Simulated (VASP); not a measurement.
# LaHg2 (P6/mmm) in VASP: a series of runs, part 2 of 2

VASP 6.6.1. The steps go on from the part before.

## Step 4: Single point, r2SCAN

This run uses another cell than the first one, of 25.40 Å³/atom.

POSCAR

```
LaHg2
1.0
    4.9652971504     -0.0000000029      0.0000000000
   -2.4826485727      4.3000734711      0.0000000000
    0.0000000000      0.0000000000      3.5683338600
La Hg
1 2
Direct
    0.0000000000      0.0000000000      0.0000000000
    0.3333333333      0.6666666667      0.5000000000
    0.6666666667      0.3333333333      0.5000000000
```

INCAR.step1

```
PREC     = Accurate       # precision mode
ENCUT    = 520            # plane-wave cutoff, eV
ISMEAR   = -1             # smearing method
SIGMA    = 0.1            # smearing width, eV
LREAL    = False          # projectors in reciprocal space
LASPH    = True           # aspherical terms in the spheres
NELM     = 80             # most SCF steps
NBANDS   = 24             # bands
GGA      = PE             # functional
ALGO     = Normal         # electronic algorithm
EDIFF    = 1E-4           # SCF threshold, eV
LWAVE    = True           # write WAVECAR
LCHARG   = False          # write CHGCAR
```

INCAR.step2

```
PREC     = Accurate       # precision mode
ENCUT    = 520            # plane-wave cutoff, eV
EDIFF    = 1E-6           # SCF threshold, eV
ISMEAR   = -1             # smearing method
SIGMA    = 0.1            # smearing width, eV
LREAL    = False          # projectors in reciprocal space
LASPH    = True           # aspherical terms in the spheres
NELM     = 80             # most SCF steps
ALGO     = Normal         # electronic algorithm
ISIF     = 2              # what is computed and relaxed
LWAVE    = False          # write WAVECAR
LCHARG   = False          # write CHGCAR
METAGGA  = R2SCAN         # meta-GGA
LMIXTAU  = True         
NBANDS   = 24             # bands
ISTART   = 1
```

KPOINTS

```
regular mesh
0
Gamma
  8 8 9
```

Potentials or basis: VASP PAW PBE potentials, release 64 (La, Hg).

Run with:

```bash
$ cat potpaw_PBE.64/La/POTCAR potpaw_PBE.64/Hg/POTCAR > POTCAR
$ cp INCAR.step1 INCAR
$ mpirun -np 1 vasp_std > vasp.out
$ cp INCAR.step2 INCAR
$ mpirun -np 1 vasp_std > vasp.out
```

OUTCAR:

```text
PREC = Accurate
   ENCUT = 520
   EDIFF = 1E-6
   ISMEAR = -1
   LREAL = False
   LASPH = True
   NELM = 80
   ISIF = 2
   METAGGA = R2SCAN
   ISTART = 1

 ion  position               nearest neighbor table
   1  0.000  0.000  0.000-   2 3.38   3 3.38   2 3.38   3 3.38   3 3.38   3 3.38   2 3.38   2 3.38
                             3 3.38   3 3.38   2 3.38   2 3.38
   2  0.333  0.667  0.500-   3 2.87   3 2.87   3 2.87   1 3.38   1 3.38   1 3.38   1 3.38   1 3.38
                             1 3.38
   3  0.667  0.333  0.500-   2 2.87   2 2.87   2 2.87   1 3.38   1 3.38   1 3.38   1 3.38   1 3.38
                             1 3.38

  LATTYP: Found a hexagonal cell.
[... 840 lines left out ...]
 [... further k-points ...]
[... 5 lines left out ...]
  --------------------------------------------------------------------------------------
  -------------------------------------------------------------------------------------
  Total        1.7095213      1.7095213      1.1573655     -0.0000000     -0.0000000      0.0000000
  in kB       35.9499663     35.9499663     24.3385395     -0.0000000     -0.0000000      0.0000000
  external PRESSURE =      32.0794907 kB  Pullay stress =       0.0000000 kB

 VOLUME and BASIS-vectors are now :
 -----------------------------------------------------------------------------
  energy-cutoff  :      520.00
  volume of cell :       76.19
      direct lattice vectors                 reciprocal lattice vectors
     4.965297150 -0.000000003  0.000000000     0.201397816  0.116277083  0.000000000
    -2.482648573  4.300073471  0.000000000     0.000000000  0.232554166  0.000000000
     0.000000000  0.000000000  3.568333860     0.000000000  0.000000000  0.280242836

 POSITION                                       TOTAL-FORCE (eV/Angst)
 -----------------------------------------------------------------------------------
      0.00000      0.00000      0.00000        -0.000000      0.000000      0.000000
      0.00000      2.86672      1.78417        -0.000000      0.000000      0.000000
      2.48265      1.43336      1.78417         0.000000     -0.000000      0.000000
 -----------------------------------------------------------------------------------
    total drift:                               -0.000000      0.000000      0.000000

  FREE ENERGIE OF THE ION-ELECTRON SYSTEM (eV)
  ---------------------------------------------------
  free  energy   TOTEN  =      -130.1993612699 eV

  energy  without entropy=     -130.1287945419  energy(sigma->0) =     -130.16407791
```

OSZICAR.step1:

```text
N       E                     dE             d eps       ncg     rms          rms(c)
DAV:   1     0.311301541386E+03    0.31130E+03   -0.14796E+04  2528   0.207E+03
DAV:   2     0.363204384842E+02   -0.27498E+03   -0.24109E+03  2856   0.338E+02
DAV:   3    -0.443147166472E+01   -0.40752E+02   -0.39262E+02  3296   0.137E+02
DAV:   4    -0.771060080360E+01   -0.32791E+01   -0.29966E+01  4080   0.315E+01
DAV:   5    -0.782425859210E+01   -0.11366E+00   -0.11342E+00  3176   0.597E+00    0.659E+00
DAV:   6    -0.672454354392E+01    0.10997E+01   -0.91021E+00  4120   0.230E+01    0.559E+00
DAV:   7    -0.671010167415E+01    0.14442E-01   -0.50595E-01  3584   0.765E+00    0.317E+00
DAV:   8    -0.670412601770E+01    0.59757E-02   -0.21886E-01  3680   0.319E+00    0.383E-01
DAV:   9    -0.670127546610E+01    0.28506E-02   -0.14661E-02  3816   0.978E-01    0.240E-01
DAV:  10    -0.670108995329E+01    0.18551E-03   -0.10901E-02  4232   0.671E-01    0.874E-02
DAV:  11    -0.670100300835E+01    0.86945E-04   -0.79092E-04  3152   0.207E-01
   1 F= -.67010030E+01 E0= -.66633579E+01  d E =-.752902E-01
```

Run time: 13 min. Hardware: 1 thread of Oxide Virtual Turin-like, shared host; peak memory 0.25 GiB.

Results:

- Free energy: -130.1994 eV
- Pressure: 3.2 GPa
- Band gap on the k mesh: zero (an odd number of electrons rules out a gap without spin polarisation)

Stress tensor (GPa, compression positive):
```
3.59 0.00 0.00
0.00 3.59 0.00
0.00 0.00 2.43
```

Levels at points of the mesh, in eV from the Fermi level:
```tsv
k point	band 15	band 16	band 17	band 18	band 19	band 20
(0.00, 0.00, 0.00)	-7.29	-1.19	-1.19	-0.55	-0.21	1.77
(0.50, 0.00, 0.00)	-5.69	-5.54	-0.44	-0.21	1.78	1.84
```

Caveat: the cell stands under pressure; the PAW data sets were made with another functional, which shifts forces and pressure a little; spin-orbit coupling is left out, which moves the levels of the heavy elements.

## Step 5: Single point, r2SCAN

This run uses another cell than the first one, of 25.93 Å³/atom.

POSCAR

```
LaHg2
1.0
    4.9995416572      0.0000000000      0.0000000000
   -2.4997708286      4.3297300824      0.0000000000
    0.0000000000      0.0000000000      3.5929438400
La Hg
1 2
Direct
    0.0000000000      0.0000000000      0.0000000000
    0.3333333333      0.6666666667      0.5000000000
    0.6666666667      0.3333333333      0.5000000000
```

INCAR.step1

```
SYSTEM = LaHg2
PREC = Accurate
ENCUT = 520
ISMEAR = -1
SIGMA = 0.1
LREAL = .False.
LASPH = .True.
NELM = 100
NBANDS = 24
GGA = PE
ALGO = Normal
EDIFF = 1E-4
LWAVE = .True.
LCHARG = .False.
```

INCAR.step2

```
SYSTEM = LaHg2
PREC = Accurate
ENCUT = 520
EDIFF = 1E-6
ISMEAR = -1
SIGMA = 0.1
LREAL = .False.
LASPH = .True.
NELM = 100
ALGO = Normal
ISIF = 2
LWAVE = .False.
LCHARG = .True.
METAGGA = R2SCAN
LMIXTAU = .True.
LELF = .True.
LVHAR = .True.
NBANDS = 24
ISTART = 1
```

KPOINTS

```
Automatic mesh
0
Gamma
  8 8 9
  0 0 0
```

Potentials or basis: VASP PAW PBE potentials, release 64 (La, Hg).

Run with:

```bash
$ cat potpaw_PBE.64/La/POTCAR potpaw_PBE.64/Hg/POTCAR > POTCAR
$ cp INCAR.step1 INCAR
$ mpirun -np 1 vasp_std > vasp.out
$ cp INCAR.step2 INCAR
$ mpirun -np 1 vasp_std > vasp.out
```

OUTCAR:

```text
SYSTEM = LaHg2
   PREC = Accurate
   ENCUT = 520
   EDIFF = 1E-6
   ISMEAR = -1
   LREAL = .False.
   LASPH = .True.
   NELM = 100
   ISIF = 2
   METAGGA = R2SCAN
   ISTART = 1

 ion  position               nearest neighbor table
   1  0.000  0.000  0.000-   2 3.40   3 3.40   2 3.40   3 3.40   2 3.40   2 3.40   3 3.40   3 3.40
                             3 3.40   3 3.40   2 3.40   2 3.40
   2  0.333  0.667  0.500-   3 2.89   3 2.89   3 2.89   1 3.40   1 3.40   1 3.40   1 3.40   1 3.40
                             1 3.40
[... 842 lines left out ...]
     24       8.0198      0.00000

 [... further k-points ...]
[... 5 lines left out ...]
  --------------------------------------------------------------------------------------
  -------------------------------------------------------------------------------------
  Total        0.8737223      0.8737223      0.6436850      0.0000000      0.0000000      0.0000000
  in kB       17.9987582     17.9987582     13.2599699      0.0000000      0.0000000      0.0000000
  external PRESSURE =      16.4191621 kB  Pullay stress =       0.0000000 kB

 VOLUME and BASIS-vectors are now :
 -----------------------------------------------------------------------------
  energy-cutoff  :      520.00
  volume of cell :       77.78
      direct lattice vectors                 reciprocal lattice vectors
     4.999541657  0.000000000  0.000000000     0.200018335  0.115480640  0.000000000
    -2.499770829  4.329730082  0.000000000     0.000000000  0.230961280  0.000000000
     0.000000000  0.000000000  3.592943840     0.000000000  0.000000000  0.278323304

 POSITION                                       TOTAL-FORCE (eV/Angst)
 -----------------------------------------------------------------------------------
      0.00000      0.00000      0.00000         0.000000      0.000000      0.000000
     -0.00000      2.88649      1.79647        -0.000000     -0.000000     -0.000000
      2.49977      1.44324      1.79647        -0.000000      0.000000      0.000000
 -----------------------------------------------------------------------------------
    total drift:                                0.000000      0.000000      0.000000

  FREE ENERGIE OF THE ION-ELECTRON SYSTEM (eV)
  ---------------------------------------------------
  free  energy   TOTEN  =      -130.2237935785 eV

  energy  without entropy=     -130.1525520252  energy(sigma->0) =     -130.18817280
```

Wall time 14 min (1 thread of Oxide Virtual Turin-like, shared host); peak memory 0.26 GiB.

What came out:

* Free energy: -130.2238 eV
* Pressure: 1.6 GPa
* Band gap on the k mesh: zero (an odd number of electrons rules out a gap without spin polarisation)

Caveat: the PAW data sets were made with another functional, which shifts forces and pressure a little; spin-orbit coupling is left out, which moves the levels of the heavy elements.

## Step 6: Overview

| cell | k mesh | gap on the mesh (eV) | pressure (GPa) |
| --- | --- | --- | --- |
| a = 5.033, b = 5.033, c = 3.617 Å, angles 90.0, 90.0, 120.0°, 3 atoms | 7 × 7 × 9 | none | 0.2 |
| a = 4.931, b = 4.931, c = 3.543 Å, angles 90.0, 90.0, 120.0°, 3 atoms | 8 × 8 × 9 | none | 5.0 |
| a = 4.965, b = 4.965, c = 3.568 Å, angles 90.0, 90.0, 120.0°, 3 atoms | 8 × 8 × 9 | none | 3.2 |
| a = 5.000, b = 5.000, c = 3.593 Å, angles 90.0, 90.0, 120.0°, 3 atoms | 8 × 8 × 9 | none | 1.6 |

Alike in all rows: task single point; level r2SCAN; potentials or basis VASP PAW PBE potentials, release 64 (La, Hg); no spin polarisation; cutoff (eV) 520; smearing fermi-dirac 0.1 eV.

Caveats: the PAW data sets were made with another functional, which shifts forces and pressure a little; spin-orbit coupling is left out, which moves the levels of the heavy elements; the cell stands under pressure (at least some runs).

Total energies depend on the potentials used, so only differences within one code and one set of settings carry meaning.
